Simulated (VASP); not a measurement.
# KCdF3 in VASP: further runs

Runs on KCdF3. Level: PBEsol. Tasks: single point.

All numbers are computed with VASP 6.6.1; they aren't measurements. Logs are shortened: lines on timing, memory, paths and dates and some standing lists are left out, and cuts for length are marked.

**1. The cell of the first run**

Symmetry: Pm-3m, No. 221, cubic system. Conventional cell: a = 4.382 Å, b = 4.382 Å, c = 4.382 Å, α = 90.00°, β = 90.00°, γ = 90.00°. Within 4.1 Å of K (site symmetry m-3m) lie 12 F at 3.10 Å and 8 Cd at 3.80 Å. Cd (site symmetry m-3m) has 6 F at 2.19 Å within 2.9 Å. Within 2.9 Å of F (site symmetry 4/mmm) lie 2 Cd at 2.19 Å.

**2. Single point, PBEsol**

Input file INCAR:

```
SYSTEM = KCdF3
PREC = Accurate
ENCUT = 520
EDIFF = 1E-6
ISMEAR = 0
SIGMA = 0.01
LREAL = .False.
LASPH = .True.
NELM = 60
ALGO = Normal
ISIF = 2
LWAVE = .False.
LCHARG = .False.
GGA = PS
NBANDS = 29
```

Input file KPOINTS:

```
regular mesh
0
Gamma
  4 4 4
  0 0 0
```

Input file POSCAR:

```
KCdF3
1.0
    4.3820890000      0.0000000000      0.0000000000
    0.0000000000      4.3820890000      0.0000000000
    0.0000000000      0.0000000000      4.3820890000
K Cd F
1 1 3
Direct
    0.0000000000      0.0000000000      0.0000000000
    0.5000000000      0.5000000000      0.5000000000
    0.0000000000      0.5000000000      0.5000000000
    0.5000000000      0.0000000000      0.5000000000
    0.5000000000      0.5000000000      0.0000000000
```

Potentials or basis: VASP PAW PBE potentials, release 64 (K_sv, Cd, F).

On the command line:

```console
cat potpaw_PBE.64/K_sv/POTCAR potpaw_PBE.64/Cd/POTCAR potpaw_PBE.64/F/POTCAR > POTCAR
mpirun -np 1 vasp_std > vasp.out
```

OUTCAR:

```text
SYSTEM = KCdF3
   PREC = Accurate
   ENCUT = 520
   EDIFF = 1E-6
   ISMEAR = 0
   LREAL = .False.
   LASPH = .True.
   NELM = 60
   ISIF = 2
   GGA = PS

 ion  position               nearest neighbor table
   1  0.000  0.000  0.000-   2 3.80   2 3.80   2 3.80   2 3.80   2 3.80   2 3.80   2 3.80   2 3.80

   2  0.500  0.500  0.500-   3 2.19   4 2.19   5 2.19   5 2.19   4 2.19   3 2.19   1 3.80   1 3.80
                             1 3.80   1 3.80   1 3.80   1 3.80   1 3.80   1 3.80
   3  0.000  0.500  0.500-   2 2.19   2 2.19
   4  0.500  0.000  0.500-   2 2.19   2 2.19
   5  0.500  0.500  0.000-   2 2.19   2 2.19

  LATTYP: Found a simple cubic cell.
 ALAT       =     4.3820890000

  Lattice vectors:

 A1 = (   4.3820890000,   0.0000000000,   0.0000000000)
 A2 = (   0.0000000000,   4.3820890000,   0.0000000000)
 A3 = (   0.0000000000,   0.0000000000,   4.3820890000)

Analysis of symmetry for initial positions (statically):
=====================================================================
 Subroutine PRICEL returns:
 Original cell was already a primitive cell.

 Routine SETGRP: Setting up the symmetry group for a
 simple cubic supercell.

 Subroutine GETGRP returns: Found 48 space group operations
 (whereof 48 operations were pure point group operations)
 out of a pool of 48 trial point group operations.

The static configuration has the point symmetry O_h .

Analysis of symmetry for dynamics (positions and initial velocities):
=====================================================================
 Subroutine PRICEL returns:
 Original cell was already a primitive cell.

 Routine SETGRP: Setting up the symmetry group for a
 simple cubic supercell.

 Subroutine GETGRP returns: Found 48 space group operations
 (whereof 48 operations were pure point group operations)
 out of a pool of 48 trial point group operations.

The dynamic configuration has the point symmetry O_h .

 Subroutine INISYM returns: Found 48 space group operations
 (whereof 48 operations are pure point group operations),
 and found     1 'primitive' translations

----------------------------------------------------------------------------------------

                                     Primitive cell

  volume of cell :      84.1480

  direct lattice vectors                    reciprocal lattice vectors
[... 78 lines left out ...]
   EDIFF  = 0.1E-05   stopping-criterion for ELM
   LREAL  =      F    real-space projection
   EDIFFG = 0.1E-04   stopping-criterion for IOM
   NSW    =      0    number of steps for IOM
   IBRION =     -1    ionic relax: 0-MD 1-quasi-New 2-CG
   NFREE  =      0    steps in history (QN), initial steepest desc. (CG)
   ISIF   =      2    stress and relaxation
   ISYM   =      2    0-nonsym 1-usesym 2-fastsym
   POTIM  = 0.5000    time-step for ionic-motion
   TEBEG  =    0.0;   TEEND  =   0.0 temperature during run
   PSTRESS=    0.0 pullay stress
   NELECT =      42.0000    total number of electrons
   NUPDOWN=      -1.0000    fix difference up-down
   EMIN   =  10.00;   EMAX   =-10.00  energy-range for DOS
   EFERMI =   0.00;   METHOD = LEGACY
   ISMEAR =     0;   SIGMA  =   0.01  broadening in eV -4-tet -1-fermi 0-gaus
   EFERMI_NEDOS =   21; number of points for ismear=-14 and -15
   IALGO  =     38    algorithm
   IMIX   =      4    mixing-type and parameters
     AMIX     =   0.40;   BMIX     =  1.00
     AMIX_MAG =   1.60;   BMIX_MAG =  1.00
  volume/ion in A,a.u.               =      16.83       113.57
  Fermi-wavevector in a.u.,A,eV,Ry     =   1.298604  2.454006 22.944489  1.686372
  Thomas-Fermi vector in A             =   2.429922
   LORBIT       =      0    0 simple, 1 ext, 2 COOP (PROOUT), +10 PAW based schemes
   GGA     = PS    functional components
   LHFCALC =     F    Hartree Fock is set to
   AEXX    =    0.0000 exact exchange contribution
   IVDW    =     0    specifies the selected vdW correction
   LEPSILON=     F    determine dielectric tensor
   LRPA    =     F    only Hartree local field effects (RPA)
 non-spin polarized calculation
 Gauss-broadening in eV      SIGMA  =   0.01
  energy-cutoff  :      520.00
  volume of cell :       84.15
 maximum number of plane-waves:      2301
 NGX is ok and might be reduce to    36
   NGX = 17   NGY = 17   NGZ = 17

 number of electron      41.9999949 magnetization

 Free energy of the ion-electron system (eV)
  ---------------------------------------------------
  ext. energy  EPLUGINS =         0.00000000
  ---------------------------------------------------
  free energy    TOTEN  =       -20.15760154 eV

  energy without entropy =      -20.15760154  energy(sigma->0) =      -20.15760154

 E-fermi :  -1.4753     XC(G=0):  -9.2257

 val. band max:       -1.5505022736   @ k =   0.5000   0.5000   0.5000
 cond. band min:       1.3845160336   @ k =   0.0000   0.0000   0.0000
 fundamental gap:      2.9350183071
 Fermi energy:        -1.4752571421

 k-point     1 :       0.0000    0.0000    0.0000
  band No.  band energies     occupation
      1     -29.0818      2.00000
      2     -22.4474      2.00000
      3     -22.1384      2.00000
      4     -22.1384      2.00000
      5     -12.6077      2.00000
      6     -12.6077      2.00000
[... 309 lines left out ...]
     28       9.7854      0.00000
     29       9.7854      0.00000

------------------------ aborting loop because EDIFF is reached ----------------------------------------

  FORCE on cell =-STRESS in cart. coord.  units (eV):
  Direction    XX          YY          ZZ          XY          YZ          ZX
  --------------------------------------------------------------------------------------
  -------------------------------------------------------------------------------------
  Total        0.3536287      0.3536287      0.3536287     -0.0000000      0.0000000     -0.0000000
  in kB        6.7330917      6.7330917      6.7330917     -0.0000000      0.0000000     -0.0000000
  external PRESSURE =       6.7330917 kB  Pullay stress =       0.0000000 kB

 VOLUME and BASIS-vectors are now :
 -----------------------------------------------------------------------------
  energy-cutoff  :      520.00
  volume of cell :       84.15
      direct lattice vectors                 reciprocal lattice vectors
     4.382089000  0.000000000  0.000000000     0.228201664  0.000000000  0.000000000
     0.000000000  4.382089000  0.000000000     0.000000000  0.228201664  0.000000000
     0.000000000  0.000000000  4.382089000     0.000000000  0.000000000  0.228201664

 POSITION                                       TOTAL-FORCE (eV/Angst)
 -----------------------------------------------------------------------------------
      0.00000      0.00000      0.00000         0.000000      0.000000      0.000000
      2.19104      2.19104      2.19104         0.000000      0.000000      0.000000
      0.00000      2.19104      2.19104         0.000000      0.000000      0.000000
      2.19104      0.00000      2.19104         0.000000      0.000000      0.000000
      2.19104      2.19104      0.00000         0.000000      0.000000      0.000000
 -----------------------------------------------------------------------------------
    total drift:                                0.000000      0.000000      0.000000

  FREE ENERGIE OF THE ION-ELECTRON SYSTEM (eV)
  ---------------------------------------------------
  free  energy   TOTEN  =       -20.1576015394 eV

  energy  without entropy=      -20.1576015394  energy(sigma->0) =      -20.15760154
```

OSZICAR:

```text
N       E                     dE             d eps       ncg     rms          rms(c)
DAV:   1     0.351952389959E+03    0.35195E+03   -0.22838E+04   580   0.143E+03
DAV:   2    -0.111010481253E+01   -0.35306E+03   -0.34008E+03   683   0.380E+02
DAV:   3    -0.218398994897E+02   -0.20730E+02   -0.20637E+02   697   0.951E+01
DAV:   4    -0.224188468443E+02   -0.57895E+00   -0.57782E+00   913   0.120E+01
DAV:   5    -0.224219519663E+02   -0.31051E-02   -0.31050E-02   669   0.912E-01    0.125E+01
DAV:   6    -0.201713930594E+02    0.22506E+01   -0.73806E+00   744   0.311E+01    0.933E+00
DAV:   7    -0.201892822326E+02   -0.17889E-01   -0.98572E-01   653   0.685E+00    0.582E+00
DAV:   8    -0.201747098866E+02    0.14572E-01   -0.27513E-01   657   0.387E+00    0.101E+00
DAV:   9    -0.201565840063E+02    0.18126E-01   -0.75454E-02   697   0.217E+00    0.140E-01
DAV:  10    -0.201574251917E+02   -0.84119E-03   -0.50895E-03   655   0.601E-01    0.130E-01
DAV:  11    -0.201575685837E+02   -0.14339E-03   -0.18381E-04   772   0.107E-01    0.784E-02
DAV:  12    -0.201575995285E+02   -0.30945E-04   -0.20912E-04   628   0.113E-01    0.235E-02
DAV:  13    -0.201576014052E+02   -0.18766E-05   -0.79163E-06   717   0.226E-02    0.312E-03
DAV:  14    -0.201576015394E+02   -0.13420E-06   -0.35198E-07   469   0.795E-03
   1 F= -.20157602E+02 E0= -.20157602E+02  d E =-.973024E-28
```

stdout:

```text
POSCAR found type information on POSCAR K CdF
 POSCAR found :  3 types and       5 ions
 scaLAPACK will be used
 -----------------------------------------------------------------------------
|                                                                             |
|                                                                             |
|     You enforced a specific xc type in the INCAR file but a different       |
|     I HOPE YOU KNOW WHAT YOU ARE DOING!                                     |
|                                                                             |
 -----------------------------------------------------------------------------

 LDA part: xc-table for (Slater+PW92), standard interpolation
 POSCAR, INCAR and KPOINTS ok, starting setup
 FFT: planning ... GRIDC
 FFT: planning ... GRID_SOFT
 FFT: planning ... GRID
 WAVECAR not read
 entering main loop
```

It took 30 s on 1 thread of AMD EPYC 7R43 (Zen 3), shared host; peak memory 0.18 GiB.

What came out:

- Free energy: -20.1576 eV
- Pressure: 0.7 GPa
- Band gap on the k mesh: 2.94 eV, indirect (least direct gap 4.71 eV)

Caveat: the PAW data sets were made with another functional, which shifts forces and pressure a little. A k mesh can miss the band edges.

**3. Single point, PBEsol**

Input file INCAR:

```
PREC     = Accurate       # precision mode
ENCUT    = 520            # plane-wave cutoff, eV
EDIFF    = 1E-6           # SCF threshold, eV
ISMEAR   = 0              # smearing method
SIGMA    = 0.01           # smearing width, eV
LREAL    = F              # projectors in reciprocal space
LASPH    = T              # aspherical terms in the spheres
NELM     = 100            # most SCF steps
ALGO     = Normal         # electronic algorithm
ISIF     = 2              # what is computed and relaxed
LWAVE    = F              # write WAVECAR
LCHARG   = T              # write CHGCAR
GGA      = PS             # functional
LELF     = T              # ELF
LVHAR    = T            
NBANDS   = 29             # bands
```

Input file KPOINTS:

```
regular mesh
0
Gamma
  4 4 4
```

POSCAR, as its differences from that of step 2:

```diff
@@ -8,3 +8,3 @@
 Direct
-    0.0000000000      0.0000000000      0.0000000000
+   -0.0114100832      0.0000000000      0.0000000000
     0.5000000000      0.5000000000      0.5000000000
```

Potentials or basis: VASP PAW PBE potentials, release 64 (K_sv, Cd, F).

On the command line:

```console
cat potpaw_PBE.64/K_sv/POTCAR potpaw_PBE.64/Cd/POTCAR potpaw_PBE.64/F/POTCAR > POTCAR
mpirun -np 1 vasp_std > vasp.out
```

Run time: 51 s. Hardware: 1 thread of AMD EPYC 7R43 (Zen 3), shared host; peak memory 0.19 GiB.

Results (log left out):

```
Free energy            : -20.1573 eV
Pressure               : 0.7 GPa
Largest force          : 0.039 eV/Å
Band gap on the k mesh : 2.94 eV, indirect (least direct gap 4.71 eV)
```

Forces on the atoms (eV/Å):
```
K    0.013  0.000  0.000
Cd  -0.039  0.000  0.000
F   -0.012  0.000  0.000
F    0.019  0.000  0.000
F    0.019  0.000  0.000
```

Levels at points of the mesh, in eV from the valence-band top:
| k point | band 17 | band 18 | band 19 | band 20 | band 21 | band 22 | band 23 | band 24 | band 25 | band 26 |
| --- | --- | --- | --- | --- | --- | --- | --- | --- | --- | --- |
| (0.00, 0.00, 0.00) | -1.85 | -1.85 | -1.78 | -1.78 | -1.78 | 2.94 | 8.18 | 8.18 | 8.55 | 10.29 |
| (0.50, 0.00, 0.00) | -1.85 | -1.85 | -1.75 | -1.64 | -1.64 | 5.50 | 6.85 | 8.91 | 9.93 | 9.93 |
| (0.00, 0.50, 0.00) | -1.85 | -1.85 | -1.76 | -1.64 | -1.64 | 5.50 | 6.85 | 8.90 | 9.92 | 9.93 |
| (0.50, 0.50, 0.00) | -2.05 | -1.69 | -1.69 | -1.44 | 0.00 | 6.88 | 8.54 | 8.54 | 8.81 | 10.41 |
| (0.00, 0.50, 0.50) | -2.05 | -1.69 | -1.69 | -1.44 | 0.00 | 6.88 | 8.55 | 8.55 | 8.80 | 10.42 |
| (0.50, 0.50, 0.50) | -1.43 | -1.43 | -1.43 | 0.00 | 0.00 | 7.62 | 7.62 | 7.62 | 8.79 | 10.17 |

Caveat: the PAW data sets were made with another functional, which shifts forces and pressure a little.

**4. Single point, PBEsol**

Input file INCAR:

```
SYSTEM = KCdF3
  ALGO = Normal
  EDIFF = 1E-6
  ENCUT = 520
  GGA = PS
  ISIF = 2
  ISMEAR = 0
  LASPH = .TRUE.
  LCHARG = .TRUE.
  LELF = .TRUE.
  LREAL = .FALSE.
  LVHAR = .TRUE.
  LWAVE = .FALSE.
  NBANDS = 29
  NELM = 60
  PREC = Accurate
  SIGMA = 0.01
```

Input file KPOINTS:

```
k-points
0
G
  4 4 4
  0 0 0
```

POSCAR, as its differences from that of step 3:

```diff
@@ -8,3 +8,3 @@
 Direct
-   -0.0114100832      0.0000000000      0.0000000000
+   -0.0057050416      0.0000000000      0.0000000000
     0.5000000000      0.5000000000      0.5000000000
```

On the command line:

```console
cat potpaw_PBE.64/K_sv/POTCAR potpaw_PBE.64/Cd/POTCAR potpaw_PBE.64/F/POTCAR > POTCAR
mpirun -np 1 vasp_std > vasp.out
```

Wall time 51 s (1 thread of AMD EPYC 7R43 (Zen 3), shared host); peak memory 0.18 GiB.

The run converged. Its results:

```
Free energy            : -20.1575 eV
Pressure               : 0.7 GPa
Largest force          : 0.020 eV/Å
Band gap on the k mesh : 2.94 eV, indirect (least direct gap 4.71 eV)
```

Forces on the atoms (eV/Å):
```
K    0.007  0.000  0.000
Cd  -0.020  0.000  0.000
F   -0.006  0.000  0.000
F    0.009  0.000  0.000
F    0.009  0.000  0.000
```

Levels at points of the mesh, in eV from the valence-band top:
```csv
k point,band 19,band 20,band 21,band 22,band 23,band 24
"(0.00, 0.00, 0.00)",-1.78,-1.78,-1.78,2.94,8.18,8.18
"(0.50, 0.00, 0.00)",-1.75,-1.64,-1.64,5.50,6.85,8.90
"(0.00, 0.50, 0.00)",-1.75,-1.64,-1.64,5.50,6.85,8.90
"(0.50, 0.50, 0.00)",-1.69,-1.44,0.00,6.88,8.54,8.54
"(0.00, 0.50, 0.50)",-1.69,-1.44,0.00,6.88,8.54,8.54
"(0.50, 0.50, 0.50)",-1.43,0.00,0.00,7.62,7.62,7.62
```

Caveat: the PAW data sets were made with another functional, which shifts forces and pressure a little.

**5. Single point, PBEsol**

Input file INCAR:

```
SYSTEM = KCdF3
PREC = Accurate
ENCUT = 520
EDIFF = 1E-6
ISMEAR = 0
SIGMA = 0.01
LREAL = .FALSE.
LASPH = .TRUE.
NELM = 80
ALGO = Normal
ISIF = 2
LWAVE = .FALSE.
LCHARG = .FALSE.
GGA = PS
NBANDS = 29
```

Input file KPOINTS:

```
regular mesh
0
G
  4 4 4
  0 0 0
```

POSCAR, as its differences from that of step 4:

```diff
@@ -8,3 +8,3 @@
 Direct
-   -0.0057050416      0.0000000000      0.0000000000
+    0.0057050416      0.0000000000      0.0000000000
     0.5000000000      0.5000000000      0.5000000000
```

On the command line:

```console
cat potpaw_PBE.64/K_sv/POTCAR potpaw_PBE.64/Cd/POTCAR potpaw_PBE.64/F/POTCAR > POTCAR
mpirun -np 1 vasp_std > vasp.out
```

Run time: 48 s. Hardware: 1 thread of AMD EPYC 7R43 (Zen 3), shared host; peak memory 0.18 GiB.

Results (log left out):

| Quantity | Value |
| --- | --- |
| Free energy | -20.1575 eV |
| Pressure | 0.7 GPa |
| Largest force | 0.020 eV/Å |
| Band gap on the k mesh | 2.94 eV, indirect (least direct gap 4.71 eV) |

Forces in eV/Å, atoms in the order of the input:
```
K   -0.007  0.000  0.000
Cd   0.020  0.000  0.000
F    0.006  0.000  0.000
F   -0.009  0.000  0.000
F   -0.009  0.000  0.000
```

Levels at points of the mesh, in eV from the valence-band top:
```tsv
k point	band 17	band 18	band 19	band 20	band 21	band 22	band 23	band 24	band 25	band 26
(0.00, 0.00, 0.00)	-1.85	-1.85	-1.78	-1.78	-1.78	2.94	8.18	8.18	8.55	10.29
(0.50, 0.00, 0.00)	-1.85	-1.85	-1.75	-1.64	-1.64	5.50	6.85	8.90	9.93	9.93
(0.00, 0.50, 0.00)	-1.85	-1.85	-1.75	-1.64	-1.64	5.50	6.85	8.90	9.93	9.93
(0.50, 0.50, 0.00)	-2.05	-1.69	-1.69	-1.44	0.00	6.88	8.54	8.54	8.81	10.42
(0.00, 0.50, 0.50)	-2.05	-1.69	-1.69	-1.44	0.00	6.88	8.54	8.54	8.81	10.42
(0.50, 0.50, 0.50)	-1.43	-1.43	-1.43	0.00	0.00	7.62	7.62	7.62	8.78	10.18
```

Caveat: the PAW data sets were made with another functional, which shifts forces and pressure a little. As with any semilocal functional, this PBEsol gap is likely too small.

(Continued in part 2 of 2.)
